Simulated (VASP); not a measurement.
# GeTe2Pb (P4/mmm) in VASP: further runs

GeTe2Pb is run at these levels: PBEsol+D3(BJ); tasks: single point.

Everything below comes from runs of VASP 6.6.1. Logs are shortened: lines on timing, memory, paths and dates and some standing lists are left out, and cuts for length are marked.

### 1 The cell of the first run

The structure is tetragonal, space group P4/mmm (No. 123). The conventional cell has a = 4.482 Å, b = 4.482 Å, c = 6.384 Å, α = 90.00°, β = 90.00°, γ = 90.00°. Ge (site symmetry 4/mmm) has 6 Te at 3.17 to 3.19 Å within 4.2 Å. Within 4.2 Å of Te (site symmetry 4/mmm) lie 4 Pb at 3.17 Å and 2 Ge at 3.19 Å. Within 4.2 Å of Te (site symmetry 4/mmm) lie 4 Ge at 3.17 Å and 2 Pb at 3.19 Å. Within 4.2 Å of Pb (site symmetry 4/mmm) lie 6 Te at 3.17 to 3.19 Å.

### 2 Single point, PBEsol+D3(BJ)

The input, INCAR:

```
ALGO     = Normal         # electronic algorithm
EDIFF    = 1E-6           # SCF threshold, eV
ENCUT    = 500            # plane-wave cutoff, eV
GGA      = PS             # functional
GGA_COMPAT= False        
ISIF     = 2              # what is computed and relaxed
ISMEAR   = 0              # smearing method
IVDW     = 12             # dispersion correction
LASPH    = True           # aspherical terms in the spheres
LCHARG   = False          # write CHGCAR
LREAL    = False          # projectors in reciprocal space
LWAVE    = False          # write WAVECAR
NBANDS   = 28             # bands
NELM     = 120            # most SCF steps
PREC     = Accurate       # precision mode
SIGMA    = 0.02           # smearing width, eV
```

The input, KPOINTS:

```
k-points
0
Gamma
  4 4 4
```

The input, POSCAR:

```
GeTe2Pb
1.0
    4.4816100000      0.0000000000      0.0000000000
    0.0000000000      4.4816100000      0.0000000000
    0.0000000000      0.0000000000      6.3842397333
Ge Te Pb
1 2 1
Direct
    0.0000000000      0.0000000000      0.0000000000
    0.0000000000      0.0000000000      0.5000000000
    0.5000000000      0.5000000000      0.0000000000
    0.5000000000      0.5000000000      0.5000000000
```

Potentials or basis: VASP PAW PBE potentials, release 64 (Ge_d, Te, Pb_d).

Command:

```
$ cat potpaw_PBE.64/Ge_d/POTCAR potpaw_PBE.64/Te/POTCAR potpaw_PBE.64/Pb_d/POTCAR > POTCAR
$ mpirun -np 1 vasp_std > vasp.out
```

OUTCAR:

```text
EDIFF = 1E-6
   ENCUT = 500
   GGA = PS
   ISIF = 2
   ISMEAR = 0
   IVDW = 12
   LASPH = True
   LREAL = False
   NELM = 120
   PREC = Accurate
 IVDW          = 12

 ion  position               nearest neighbor table
   1  0.000  0.000  0.000-   3 3.17   3 3.17   3 3.17   3 3.17   2 3.19   2 3.19
   2  0.000  0.000  0.500-   4 3.17   4 3.17   4 3.17   4 3.17   1 3.19   1 3.19
   3  0.500  0.500  0.000-   1 3.17   1 3.17   1 3.17   1 3.17   4 3.19   4 3.19
   4  0.500  0.500  0.500-   2 3.17   2 3.17   2 3.17   2 3.17   3 3.19   3 3.19

  LATTYP: Found a simple tetragonal cell.
 ALAT       =     4.4816100000
 C/A-ratio  =     1.4245415673

  Lattice vectors:

 A1 = (   4.4816100000,   0.0000000000,   0.0000000000)
 A2 = (   0.0000000000,   4.4816100000,   0.0000000000)
 A3 = (   0.0000000000,   0.0000000000,   6.3842397333)

Analysis of symmetry for initial positions (statically):
=====================================================================
 Subroutine PRICEL returns:
 Original cell was already a primitive cell.

 Routine SETGRP: Setting up the symmetry group for a
 simple tetragonal supercell.

 Subroutine GETGRP returns: Found 16 space group operations
 (whereof 16 operations were pure point group operations)
 out of a pool of 16 trial point group operations.

The static configuration has the point symmetry D_4h.

Analysis of symmetry for dynamics (positions and initial velocities):
=====================================================================
 Subroutine PRICEL returns:
 Original cell was already a primitive cell.

 Routine SETGRP: Setting up the symmetry group for a
 simple tetragonal supercell.

 Subroutine GETGRP returns: Found 16 space group operations
 (whereof 16 operations were pure point group operations)
 out of a pool of 16 trial point group operations.

The dynamic configuration has the point symmetry D_4h.

 Subroutine INISYM returns: Found 16 space group operations
 (whereof 16 operations are pure point group operations),
 and found     1 'primitive' translations

----------------------------------------------------------------------------------------

                                     Primitive cell

  volume of cell :     128.2264

  direct lattice vectors                    reciprocal lattice vectors
     4.481610000  0.000000000  0.000000000     0.223134097  0.000000000  0.000000000
     0.000000000  4.481610000  0.000000000     0.000000000  0.223134097  0.000000000
     0.000000000  0.000000000  6.384239733     0.000000000  0.000000000  0.156635722

  length of vectors
     4.481610000  4.481610000  6.384239733     0.223134097  0.223134097  0.156635722

  position of ions in fractional coordinates (direct lattice)
     0.000000000  0.000000000  0.000000000
     0.000000000  0.000000000  0.500000000
     0.500000000  0.500000000  0.000000000
     0.500000000  0.500000000  0.500000000

  ion indices of the primitive-cell ions
   primitive index   ion index
                 1           1
                 2           2
                 3           3
                 4           4

----------------------------------------------------------------------------------------

 KPOINTS: k-points

Automatic generation of k-mesh.
 Grid dimensions read from file:
 generate k-points for:    4    4    4

 Generating k-lattice:

  Cartesian coordinates                     Fractional coordinates (reciprocal lattice)
     0.055783524  0.000000000  0.000000000     0.250000000  0.000000000  0.000000000
     0.000000000  0.055783524  0.000000000     0.000000000  0.250000000  0.000000000
     0.000000000  0.000000000  0.039158930     0.000000000  0.000000000  0.250000000

  Length of vectors
     0.055783524  0.055783524  0.039158930

  Shift w.r.t. Gamma in fractional coordinates (k-lattice)
     0.000000000  0.000000000  0.000000000

 Subroutine IBZKPT returns following result:
 ===========================================

 Found     18 irreducible k-points:

 Following reciprocal coordinates:
            Coordinates               Weight
  0.000000  0.000000  0.000000      1.000000
  0.250000  0.000000  0.000000      4.000000
  0.500000  0.000000  0.000000      2.000000
  0.250000  0.250000  0.000000      4.000000
  0.500000  0.250000  0.000000      4.000000
  0.500000  0.500000  0.000000      1.000000
[... 10 lines left out ...]
  0.500000  0.250000  0.500000      4.000000
  0.500000  0.500000  0.500000      1.000000
   k-points           NKPTS =     18   k-points in BZ     NKDIM =     18   number of bands    NBANDS=     28
   number of dos      NEDOS =    301   number of ions     NIONS =      4
   total plane-waves  NPLWV =  62208
   dimension x,y,z NGX =    36 NGY =   36 NGZ =   48
   dimension x,y,z NGXF=    72 NGYF=   72 NGZF=   96
   ions per type =               1   2   1
   NGX,Y,Z   is equivalent  to a cutoff of  13.35, 13.35, 12.50 a.u.
   NGXF,Y,Z  is equivalent  to a cutoff of  26.71, 26.71, 25.00 a.u.
 SYSTEM =  unknown system
   PREC   = accura    normal or accurate (medium, high low for compatibility)
   ISTART =      0    job   : 0-new  1-cont  2-samecut
   ICHARG =      2    charge: 1-file 2-atom 10-const
   ISPIN  =      1    spin polarized calculation?
   LNONCOLLINEAR =      F non collinear calculations
   LSORBIT =      F    spin-orbit coupling
   LASPH  =      T    aspherical Exc in radial PAW
   ENCUT  =  500.0 eV  36.75 Ry    6.06 a.u.   8.17  8.17 11.64*2*pi/ulx,y,z
   NELM   =    120;   NELMIN=  2; NELMDL= -5     # of ELM steps
   EDIFF  = 0.1E-05   stopping-criterion for ELM
   LREAL  =      F    real-space projection
[... 7 lines left out ...]
   TEBEG  =    0.0;   TEEND  =   0.0 temperature during run
   PSTRESS=    0.0 pullay stress
   NELECT =      40.0000    total number of electrons
   NUPDOWN=      -1.0000    fix difference up-down
   EMIN   =  10.00;   EMAX   =-10.00  energy-range for DOS
   EFERMI =   0.00;   METHOD = LEGACY
   ISMEAR =     0;   SIGMA  =   0.02  broadening in eV -4-tet -1-fermi 0-gaus
   EFERMI_NEDOS =   21; number of points for ismear=-14 and -15
   IALGO  =     38    algorithm
   IMIX   =      4    mixing-type and parameters
     AMIX     =   0.40;   BMIX     =  1.00
     AMIX_MAG =   1.60;   BMIX_MAG =  1.00
  volume/ion in A,a.u.               =      32.06       216.33
  Fermi-wavevector in a.u.,A,eV,Ry     =   1.110288  2.098140 16.772445  1.232740
  Thomas-Fermi vector in A             =   2.246838
   LORBIT       =      0    0 simple, 1 ext, 2 COOP (PROOUT), +10 PAW based schemes
   GGA     = PS    functional components
   LHFCALC =     F    Hartree Fock is set to
   AEXX    =    0.0000 exact exchange contribution
   IVDW    =    12    specifies the selected vdW correction
   LEPSILON=     F    determine dielectric tensor
   LRPA    =     F    only Hartree local field effects (RPA)
 non-spin polarized calculation
 Gauss-broadening in eV      SIGMA  =   0.02
  energy-cutoff  :      500.00
  volume of cell :      128.23
 maximum number of plane-waves:      3272
 NGX is ok and might be reduce to    36
   NGX = 17   NGY = 17   NGZ = 23

 number of electron      39.9999985 magnetization

 Free energy of the ion-electron system (eV)
  ---------------------------------------------------
  ext. energy  EPLUGINS =         0.00000000
  ---------------------------------------------------
  free energy    TOTEN  =       -16.51591483 eV

  energy without entropy =      -16.51591483  energy(sigma->0) =      -16.51591483

 E-fermi :   5.3190     XC(G=0):  -9.4553

 val. band max:        5.1468787344   @ k =   0.5000   0.0000   0.5000
 cond. band min:       5.4032206617   @ k =   0.5000   0.0000   0.5000
 fundamental gap:      0.2563419273
 Fermi energy:         5.3189703796

 k-point     1 :       0.0000    0.0000    0.0000
  band No.  band energies     occupation
      1     -19.8801      2.00000
      2     -19.8762      2.00000
      3     -19.8762      2.00000
      4     -19.8729      2.00000
      5     -19.8723      2.00000
      6     -11.6684      2.00000
[... 20 lines left out ...]
     27      10.6686      0.00000
     28      10.7071      0.00000

 k-point     2 :       0.2500    0.0000    0.0000
  band No.  band energies     occupation
      1     -19.8799      2.00000
      2     -19.8764      2.00000
      3     -19.8762      2.00000
      4     -19.8733      2.00000
      5     -19.8718      2.00000
      6     -11.6590      2.00000
[... 20 lines left out ...]
     27      10.2847      0.00000
     28      11.0974      0.00000

 k-point     3 :       0.5000    0.0000    0.0000
  band No.  band energies     occupation
      1     -19.8796      2.00000
      2     -19.8765      2.00000
      3     -19.8762      2.00000
      4     -19.8736      2.00000
      5     -19.8714      2.00000
      6     -11.6513      2.00000
[... 20 lines left out ...]
     27      11.3980      0.00000
     28      11.8123      0.00000

 k-point     4 :       0.2500    0.2500    0.0000
  band No.  band energies     occupation
      1     -19.8796      2.00000
      2     -19.8764      2.00000
      3     -19.8764      2.00000
      4     -19.8737      2.00000
      5     -19.8714      2.00000
      6     -11.6529      2.00000
[... 20 lines left out ...]
     27      10.3649      0.00000
     28      11.5022      0.00000

 k-point     5 :       0.5000    0.2500    0.0000
  band No.  band energies     occupation
      1     -19.8794      2.00000
      2     -19.8765      2.00000
      3     -19.8763      2.00000
      4     -19.8741      2.00000
      5     -19.8710      2.00000
      6     -11.6656      2.00000
[... 20 lines left out ...]
     27       9.9427      0.00000
     28      10.6504      0.00000

 k-point     6 :       0.5000    0.5000    0.0000
  band No.  band energies     occupation
      1     -19.8791      2.00000
      2     -19.8765      2.00000
      3     -19.8765      2.00000
      4     -19.8745      2.00000
      5     -19.8705      2.00000
      6     -11.6885      2.00000
[... 277 lines left out ...]
      5     -19.8714      2.00000
      6     -11.6445      2.00000
[... 20 lines left out ...]
     27      13.3865      0.00000
     28      13.5644      0.00000

 k-point    16 :       0.2500    0.2500    0.5000
  band No.  band energies     occupation
      1     -19.8796      2.00000
      2     -19.8764      2.00000
      3     -19.8764      2.00000
      4     -19.8737      2.00000
      5     -19.8714      2.00000
      6     -11.6503      2.00000
[... 20 lines left out ...]
     27      11.1942      0.00000
     28      11.8902      0.00000

 k-point    17 :       0.5000    0.2500    0.5000
  band No.  band energies     occupation
      1     -19.8793      2.00000
      2     -19.8765      2.00000
      3     -19.8764      2.00000
      4     -19.8741      2.00000
      5     -19.8710      2.00000
      6     -11.6655      2.00000
[... 20 lines left out ...]
     27      11.7057      0.00000
     28      11.8453      0.00000

 k-point    18 :       0.5000    0.5000    0.5000
  band No.  band energies     occupation
      1     -19.8791      2.00000
      2     -19.8765      2.00000
      3     -19.8765      2.00000
      4     -19.8745      2.00000
      5     -19.8705      2.00000
      6     -11.6883      2.00000
[... 20 lines left out ...]
     27      11.0590      0.00000
     28      11.0590      0.00000

------------------------ aborting loop because EDIFF is reached ----------------------------------------

 Edisp (eV)   -1.53456

 E8    (eV) :    -1.0600

  FORCE on cell =-STRESS in cart. coord.  units (eV):
  Direction    XX          YY          ZZ          XY          YZ          ZX
  --------------------------------------------------------------------------------------
  -------------------------------------------------------------------------------------
  Total      -2.61906    -2.61906    -3.38117     0.00000     0.00000     0.00000
  in kB     -32.72488   -32.72488   -42.24744     0.00000     0.00000     0.00000
  external pressure =      -35.90 kB  Pullay stress =        0.00 kB

 VOLUME and BASIS-vectors are now :
 -----------------------------------------------------------------------------
  energy-cutoff  :      500.00
  volume of cell :      128.23
      direct lattice vectors                 reciprocal lattice vectors
     4.481610000  0.000000000  0.000000000     0.223134097  0.000000000  0.000000000
     0.000000000  4.481610000  0.000000000     0.000000000  0.223134097  0.000000000
     0.000000000  0.000000000  6.384239733     0.000000000  0.000000000  0.156635722

 POSITION                                       TOTAL-FORCE (eV/Angst)
 -----------------------------------------------------------------------------------
      0.00000      0.00000      0.00000         0.000000      0.000000      0.000000
      0.00000      0.00000      3.19212         0.000000      0.000000      0.000000
      2.24080      2.24080      0.00000         0.000000      0.000000      0.000000
      2.24080      2.24080      3.19212         0.000000      0.000000      0.000000
 -----------------------------------------------------------------------------------
    total drift:                                0.000000      0.000000      0.000000

  FREE ENERGIE OF THE ION-ELECTRON SYSTEM (eV)
  ---------------------------------------------------
  free  energy   TOTEN  =       -18.0504740385 eV

  energy  without entropy=      -18.0504740385  energy(sigma->0) =      -18.05047404
```

Wall time 49 s (1 thread of Intel Xeon 8481C, shared host); peak memory 0.28 GiB.

Results:

```
Free energy                : -18.0505 eV
Pressure                   : -3.6 GPa
Band gap on the k mesh     : 0.26 eV
Dispersion energy per atom : -0.384 eV
```

Stress tensor (GPa, compression positive):
```
-3.27  0.00  0.00
 0.00 -3.27  0.00
 0.00  0.00 -4.22
```

Caveat: the cell stands under tension; the PAW data sets were made with another functional, which shifts forces and pressure a little; spin-orbit coupling is left out, which moves the levels of the heavy elements. A k mesh can miss the band edges.

(Part 1 of 2 ends here.)
